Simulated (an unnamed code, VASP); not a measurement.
# Cross-check of BN between VASP and the unnamed code, part 2 of 2

Aim: how closely do two programs agree when they are given the same cell, functional and k mesh? The cell is taken from a series of runs on this material, whose earlier steps may have relaxed, scaled, displaced or heated it; both programs get it as it stands.

VASP 6.6.1 and the unnamed code.

So far: Set-up; VASP: dielectric response, LDA.

## 3. The unnamed code: dielectric response, LDA

Level of this step: the unnamed code beside VASP: Kohn-Sham DFT, plane waves, LDA (unnamed code).

The unnamed code runs on its default PAW (the set named soft_2) files.

The same cell, functional (in two slightly different forms) and mesh now go to the unnamed code, which takes its cutoff from its data sets.

Contents of input.yaml:

```yaml
crystal:
  lattice:
    - [1.2511217832, 0.7223354983, 3.3729344033]
    - [-1.2511217832, 0.7223354983, 3.3729344033]
    - [0.0, -1.4446709967, 3.3729344033]
  atoms:
    - { symbol: B, position: [0.9996712, 0.9996712, 0.9996712] }
    - { symbol: "N", position: [0.3327618, 0.3327618, 0.3327618] }
kpoints:
  mp_grid: { grid: [10, 10, 10] }
hamiltonian:
  xc: lda
scf:
  occupations: { method: fixed }
dielectric: {}
```

The run is started by

```
dft run input.yaml --threads 1 --pin off --max-ram 1382MiB --backend cpu --events-out ev --progress --plain --runs-dir out
```

Numbers of over 12 decimals in the logs are rounded to 6 here.

The log of the run:

```text
Engine: dft, aarch64-unknown-linux-gnu
Pseudopotentials: kind: paw
Pseudopotential: B, paw, valence charge 3, recommended cutoff 420 eV (normal), B.paw
Pseudopotential: N, paw, valence charge 5, recommended cutoff 420 eV (normal), N.paw
Functional definition: SPW92
  exchange = slater_x
  correlation = pw_c
Crystal: 2 atoms, lattice volume = 18.289 Å³
Basis set: ecut = 420 eV, 359 PW (Γ), exchange–correlation on 50×50×50 points (8 copies of the dense FFT grid, shifted against one another)
Bands: 8, of which v1, the nominal top of the filled ones, is band 4 counted from 1 (3 counted from 0)
Symmetry: 6 space group operations
k-points: 282 of 1000 (irreducible under 2 space group operations, time reversal used)
Non-local potential: B, projectors of the file, l = 0: 2, l = 1: 2, l = 2: 1
Non-local potential: N, projectors of the file, l = 0: 2, l = 1: 2, l = 2: 1
PAW form: soft (Blöchl's): semilocal exchange-correlation on the pseudo side does not see the compensation charge
PAW frozen core: B, regenerated for the run's functional, and the local potential with it (the file was generated under x = pbe(κ = 0.804, μ = 0.219515), c = pbe(β = 0.066725))
PAW frozen core: N, regenerated for the run's functional, and the local potential with it (the file was generated under x = pbe(κ = 0.804, μ = 0.219515), c = pbe(β = 0.066725))
PAW one-centre angular grid: B, 110 points (default); XC on 64 Gauss nodes
PAW one-centre angular grid: N, 110 points (default); XC on 64 Gauss nodes
Initial density: superposition of atomic densities (neutral atoms: chi_scale 0, normalization atom), corrected by the library's trained network
Initial wavefunctions: pseudopotential atomic-orbital guess
Functional: x = slater, c = lda
SCF iter   1: F=—  HF=-526.345138 eV  |F-HF|=—  |Δ(HF+E_count)|=         —  Δρ=8.97e-3  dr2=1.33e-2  ethr=1.77e-3  ⟨swp⟩=3.9  Hψ=12620  notcnv=0  defer=469
preconditioner: auto → none  [insulator: Δε(μ)=3.958 eV  Ē_g=18.279 eV  n_scr=2 (ndim 8)  ℏωp=24.6 eV  f_vac=0.007  ε∞_Penn≈2.8]
SCF iter   2: F=—  HF=-526.342201 eV  |F-HF|=—  |Δ(HF+E_count)|=   2.94e-3  Δρ=4.29e-3  dr2=1.56e-3  ethr=1.67e-4  ⟨swp⟩=2.4  Hψ=5317  notcnv=0  defer=558
SCF iter   3: F=—  HF=-526.341753 eV  |F-HF|=—  |Δ(HF+E_count)|=   4.48e-4  Δρ=1.62e-3  dr2=1.97e-4  ethr=1.95e-5  ⟨swp⟩=2.2  Hψ=3707  notcnv=0  defer=558
SCF iter   4: F=—  HF=-526.341708 eV  |F-HF|=—  |Δ(HF+E_count)|=   4.43e-5  Δρ=2.38e-4  dr2=5.06e-6  ethr=2.47e-6  ⟨swp⟩=1.0  Hψ=2256  notcnv=0  defer=342
SCF iter   5: F=—  HF=-526.341708 eV  |F-HF|=—  |Δ(HF+E_count)|=   3.08e-7  Δρ=2.97e-5  dr2=7.11e-8  ethr=6.33e-8  ⟨swp⟩=2.1  Hψ=3339  notcnv=0
SCF iter   6: F=—  HF=-526.341708 eV  |F-HF|=—  |Δ(HF+E_count)|=   2.69e-7  Δρ=1.11e-5  dr2=7.96e-9  ethr=8.88e-10  ⟨swp⟩=2.6  Hψ=3413  notcnv=0
SCF iter   7: F=—  HF=-526.341708 eV  |F-HF|=—  |Δ(HF+E_count)|=   3.25e-9  Δρ=3.06e-6  dr2=5.71e-10  ethr=9.95e-11  ⟨swp⟩=2.0  Hψ=3148  notcnv=0
SCF iter   8: F=-526.341708 eV  HF=-526.341708 eV  |F-HF|=1.36e-12  |Δ(HF+E_count)|=  2.46e-10  Δρ=1.80e-7  dr2=2.79e-12  ethr=1.25e-12  ⟨swp⟩=2.8  Hψ=6655  notcnv=0
SCF 1 converged in 8 iterations: F = -526.341708 eV  dr2 = 2.79e-12
  greatest PAW one-centre occupation: 0.791 electrons in one spin orbital (limit 2), on the N atom at site 1 (counted from 0), in its partial waves of l = 0
NSCF: frozen V_eff on 5 k-points
DFPT response loops at Γ: preconditioner auto → none (the input reference at scf.mixing.eps_inf says where Resta's filter doesn't serve); β = 0.50; Broyden in place of MSR1
── the response to a field inside a basis, on 10×10×10 k-points: an SCF that follows is theirs, and a resumed run solves both again ──
Bands: 5, of which v1, the nominal top of the filled ones, is band 4 counted from 1 (3 counted from 0)
k-points: 110 of 1000 (time reversal used)
Initial density: handed on by an earlier stage of this run
Initial wavefunctions: pseudopotential atomic-orbital guess (no wavefunctions were taken with the density)
Eigensolver: Dense (110 Hₖ)
SCF iter   1: F=—  HF=-526.346916 eV  |F-HF|=—  |Δ(HF+E_count)|=         —  Δρ=7.31e-4  dr2=1.30e-5  ethr=1.00e-1
preconditioner: auto → none  [insulator: Δε(μ)=4.116 eV  Ē_g=13.413 eV  n_scr=2 (ndim 8)  ℏωp=24.6 eV  f_vac=0.002  ε∞_Penn≈4.4]
SCF iter   2: F=—  HF=-526.346917 eV  |F-HF|=—  |Δ(HF+E_count)|=   1.22e-6  Δρ=3.52e-4  dr2=3.51e-6  ethr=1.62e-7
SCF iter   3: F=—  HF=-526.346918 eV  |F-HF|=—  |Δ(HF+E_count)|=   1.27e-6  Δρ=1.20e-4  dr2=1.27e-6  ethr=4.38e-8
SCF iter   4: F=-526.346918 eV  HF=-526.346918 eV  |F-HF|=1.24e-10  |Δ(HF+E_count)|=   3.07e-7  Δρ=1.04e-5  dr2=5.62e-9  ethr=1.58e-8
SCF 1 converged in 4 iterations: F = -526.346918 eV  dr2 = 5.62e-9
DFPT response loops at Γ: mixed as the last ones told, above
SCF converged after 8 iterations
Free energy (F): -526.341708 eV
Harris-Foulkes:  -526.341708 eV  (|F-HF|=1.36e-12)
Internal energy: -526.341708 eV  (E = F + TS)
E sigma→0 (E₀):  -526.341708 eV
Fermi energy:    4.319896 eV
--- Per-component energies (eV) ---
  E_band       = -22.133996
  E_kinetic    = 182.857470
  E_local      = -355.496895  (includes V_loc(G=0)·N_el)
  E_nonlocal   = 59.853726
  E_hartree    = 114.247420
  E_xc         = -91.002034
  E_vxc        = -113.475864  (∫ρ·V_xc dr)
  E_paw        = -191.742370  (= ΣΔE_a)
  E_vpaw       = -24.367347  (= ΣTr[D̂ρ^β])
  E_aug_tail   = 0.000092  (compensation charges beyond the density's cutoff)
  E_ewald      = -245.184997
  E_core_change = 0.125878  (= ΣΔE_core)
  E_smearing   = -0.000000  (= −TS)
  E_closure    = -0.000000  (closes the sum)
  Σ components = -526.341708   (vs F -526.341708, Δ=0.00e0)
--- Band table (eV; the first three rows and the last of 282) ---
  k-point 0: bands = ["-13.2828", "0.0800", "2.9904", "2.9904", "9.1354", "15.8751", "15.8751", "17.2390"]
  k-point 1: bands = ["-13.0846", "0.2935", "2.2039", "2.6276", "9.5306", "15.7751", "16.5845", "16.7124"]
  k-point 2: bands = ["-12.5058", "0.3282", "0.9336", "1.8111", "10.5434", "14.8748", "15.6496", "18.9066"]
  k-point 281: bands = ["-13.0055", "-1.9566", "2.9730", "2.9730", "14.1024", "15.8030", "15.8030", "16.5959"]
--- Dielectric response (ions clamped): 3 representative field directions + reference, inside a basis on a mesh of 1000 k-points (Σ response iterations 15) ---
  ε∞ (high-frequency dielectric tensor):
        4.808279     0.000000     0.000000
        0.000000     4.808279     0.000000
       -0.000000     0.000000     2.645556
  Born effective charges Z* (e; rows j = field, columns β = displacement):
    site 0:
         2.70209    0.00000   -0.00000
         0.00000    2.70209    0.00000
         0.00000    0.00000    0.68808
    site 1:
        -2.70209    0.00000    0.00000
         0.00000   -2.70209   -0.00000
        -0.00000   -0.00000   -0.68808
  Z* charge neutrality: 6.486e-4 e pre-enforcement
  solved inside a basis spanned on kpoints, on 10×10×10 k-points, its susceptibility summed on 14×14×14: ε∞ is read to err by 1.6e-2, Z* by 1.2e-2 e (field_mesh: kpoints solves on kpoints); Z* is corrected for what the basis lacks
```

Run time: 30 s. Hardware: 1 thread of Arm Neoverse V1, shared host; peak memory 0.41 GiB.

The column dr2 measures how far the density is from self-consistency, as an energy; F and HF (Harris–Foulkes) agree once it is small.

## 4. Comparison

Known differences besides the potentials themselves: the two LDA forms differ slightly; fixed occupations in the unnamed code, narrow Gaussian smearing in VASP; VASP's response is taken on the typed mesh, the unnamed code refines its own for the field response alone; the cutoff is 420 eV in the unnamed code and 520 eV in VASP; VASP's log shows a relativistic correction to its local exchange, the unnamed code's none. Total energies have different zeros and are not compared.

The two programs side by side:

```tsv
quantity	unnamed code	VASP	difference
ε∞ xx	4.81	4.82	-0.22 %
ε∞ yy	4.81	4.82	-0.22 %
ε∞ zz	2.65	2.65	-0.15 %
```

## 5. Outcome

```json
{"difference in ε∞ xx (dielectric response, LDA)": "-0.22 %"}
```

In words: The difference in ε∞ xx is -0.22 % (dielectric response, LDA), within the 5 % picked in this series as the mark of a large difference. How closely two codes agree says nothing of how well the functional describes the real material.

[Lines on the potential files, build, host, timing and source positions are cut from VASP's logs without a mark.]

[Logs are printed without paths, hosts, clocks, repeated set-up lines and the standing remarks that a program may print on its own settings, such as how far it seeks lower states.]

[Hosts, paths, dates, database ids (printed as entryN), source tags and the programs' standing remarks are cut or masked in the printed files.]

[VASP runs that did not converge can be left out without a line of their own.]
